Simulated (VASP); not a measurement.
# Settings for BeS: RPA pressure from two volumes

BeS, F-43m (no. 216), 2 atoms in the cell. PBE, RPA total energies; PAW potentials S_GW, Be_GW (PBE set). VASP 6.6.1.

Wanted: RPA pressure within 0.3 GPa.

Volumes (share of the given one): 0.97, 1.03; Procedure: DFT and exact exchange, then all-in-one ACFDT.

The series start from Plane-wave cutoff ENCUT (eV): 300; k mesh of the correlation step: 4x4x4; k mesh of the exchange step: 6x6x6; Frequency points NOMEGA: 12; Share of all bands kept (NBANDSEXACT over plane waves): 1; Exchange kernel (HFRCUT): -1; PREC: Accurate. Each series keeps the choices made before it, and each single choice may use up half of a tolerance. Times cover all steps of a run.

## Plane-wave cutoff ENCUT (eV)

| Plane-wave cutoff ENCUT (eV) | RPA pressure (GPa) | Time (s) |
|---|---|---|
| 200 | 2.07 | 30 |
| 250 | 0.82 | 36 |
| 300 | 0.99 | 40 |
| 350 | 0.82 | 70 |
| 400 (reference) | 0.72 | 77 |

## k mesh of the correlation step

| k mesh of the correlation step | RPA pressure (GPa) | Time (s) |
|---|---|---|
| 2x2x2 | -5.05 | 28 |
| 3x3x3 | -0.08 | 30 |
| 4x4x4 | 0.82 | 70 |
| 5x5x5 | 0.92 | 138 |
| 6x6x6 (reference) | 0.95 | 308 |

## k mesh of the exchange step

| k mesh of the exchange step | RPA pressure (GPa) | Time (s) |
|---|---|---|
| 2x2x2 | 11.11 | 53 |
| 4x4x4 | 1.10 | 54 |
| 6x6x6 | 0.82 | 70 |
| 8x8x8 | 0.81 | 80 |
| 10x10x10 (reference) | 0.82 | 106 |

## Frequency points NOMEGA

| Frequency points NOMEGA | RPA pressure (GPa) | Time (s) |
|---|---|---|
| 4 | 0.41 | 33 |
| 6 | 0.81 | 41 |
| 8 | 0.82 | 50 |
| 12 | 0.82 | 70 |
| 16 (reference) | 0.82 | 85 |

## Share of all bands kept (NBANDSEXACT over plane waves)

| Share of all bands kept (NBANDSEXACT over plane waves) | RPA pressure (GPa) | Time (s) |
|---|---|---|
| 0.15 | 13.63 | 23 |
| 0.3 | 2.48 | 28 |
| 0.5 | 0.29 | 38 |
| 0.7 | 1.44 | 42 |
| 1 (reference) | 0.81 | 41 |

## Exchange kernel (HFRCUT)

| Exchange kernel (HFRCUT) | RPA pressure (GPa) | Time (s) |
|---|---|---|
| -1 | 0.81 | 41 |
| 0 | 0.65 | 35 |

## PREC

| PREC | RPA pressure (GPa) | Time (s) |
|---|---|---|
| Accurate | 0.81 | 41 |
| Normal | 0.81 | 37 |

## Question

The rows run from the loosest to the tightest (no order: exchange kernel, PREC). For each series: choose the loosest value from which every tighter one stays within half of the tolerance; where there is no order, keep the first row unless others stay within half of the tolerance and take at least 30 % less time, and then take the fastest.

## Answer

- Plane-wave cutoff ENCUT (eV): 350
- k mesh of the correlation step: 4x4x4
- k mesh of the exchange step: 6x6x6
- Frequency points NOMEGA: 6
- Share of all bands kept (NBANDSEXACT over plane waves): 1, the tightest run, since the next looser one is off by more than half of the tolerance (convergence isn't shown beyond it)
- Exchange kernel (HFRCUT): -1
- PREC: Accurate

## All choices together

| Input | RPA pressure (GPa) | Time (s) |
|---|---|---|
| separate steps on meshes that don't match, 32 bands: a meaningless result (naive) | -3118.07 | 29 |
| chosen settings | 0.81 | 41 |
| reference settings throughout | 0.85 | 591 |

The tolerance is met.

## The input

INCAR.step1:
```
SYSTEM = BeS
ISMEAR = 0
SIGMA = 0.05
EDIFF = 1E-8
PREC = Accurate
LASPH = .True.
LREAL = .False.
LCHARG = .False.
ENCUT = 350
GGA = PE
LWAVE = .True.
ALGO = Normal
KPAR = 8
```

INCAR.step2:
```
SYSTEM = BeS
ISMEAR = 0
SIGMA = 0.05
EDIFF = 1E-8
PREC = Accurate
LASPH = .True.
LREAL = .False.
LCHARG = .False.
ENCUT = 350
GGA = PE
ALGO = Eigenval
NELM = 1
LWAVE = .False.
PRECFOCK = Fast
LHFCALC = .True.
AEXX = 1.0
ALDAC = 0.0
AGGAC = 0.0
HFRCUT = -1
KPAR = 8
```

INCAR.step3:
```
SYSTEM = BeS
ISMEAR = 0
SIGMA = 0.05
EDIFF = 1E-8
PREC = Accurate
LASPH = .True.
LREAL = .False.
LCHARG = .False.
ENCUT = 350
GGA = PE
ALGO = ACFDT
NOMEGA = 6
LWAVE = .False.
PRECFOCK = Fast
LOPTICS = .True.
```

KPOINTS.step1:
```
Automatic mesh
0
Gamma
  6 6 6
  0 0 0
```

KPOINTS.step3:
```
Automatic mesh
0
Gamma
  4 4 4
  0 0 0
```

POSCAR.step1:
```
BeS
1.0
    0.0000000000      2.4005033757      2.4005033757
    2.4005033757      0.0000000000      2.4005033757
    2.4005033757      2.4005033757      0.0000000000
S Be
1 1
Direct
    0.7500000000      0.7500000000      0.7500000000
    0.0000000000      0.0000000000      0.0000000000
```

POSCAR.step4:
```
BeS
1.0
    0.0000000000      2.4490114626      2.4490114626
    2.4490114626      0.0000000000      2.4490114626
    2.4490114626      2.4490114626      0.0000000000
S Be
1 1
Direct
    0.7500000000      0.7500000000      0.7500000000
    0.0000000000      0.0000000000      0.0000000000
```

Commands (each step's output is kept before the next begins):
```
cat potpaw_PBE.64/S_GW/POTCAR potpaw_PBE.64/Be_GW/POTCAR > POTCAR
cp INCAR.step1 INCAR
cp KPOINTS.step1 KPOINTS
cp POSCAR.step1 POSCAR
mpirun -np 8 vasp_std > vasp.out
cp INCAR.step2 INCAR
mpirun -np 8 vasp_std > vasp.out
rm WAVECAR CHG
cp INCAR.step3 INCAR
cp KPOINTS.step3 KPOINTS
mpirun -np 8 vasp_std > vasp.out
rm WAVECAR CHG WAVEDER
cp INCAR.step1 INCAR
cp KPOINTS.step1 KPOINTS
cp POSCAR.step4 POSCAR
mpirun -np 8 vasp_std > vasp.out
cp INCAR.step2 INCAR
mpirun -np 8 vasp_std > vasp.out
rm WAVECAR CHG
cp INCAR.step3 INCAR
cp KPOINTS.step3 KPOINTS
mpirun -np 8 vasp_std > vasp.out
```

The chosen input took VASP 6.6.1 41 s on 8 cores (Intel Xeon 6975P-C (Granite Rapids)), a shared host.

## An input that fails: ENCUTGW = 30

It runs to its end, but against the unchanged starting input it is off by 4.69 GPa in the RPA pressure.

Changes against the starting input:
```
(steps 3 and 6)
+ ENCUTGW = 30
```
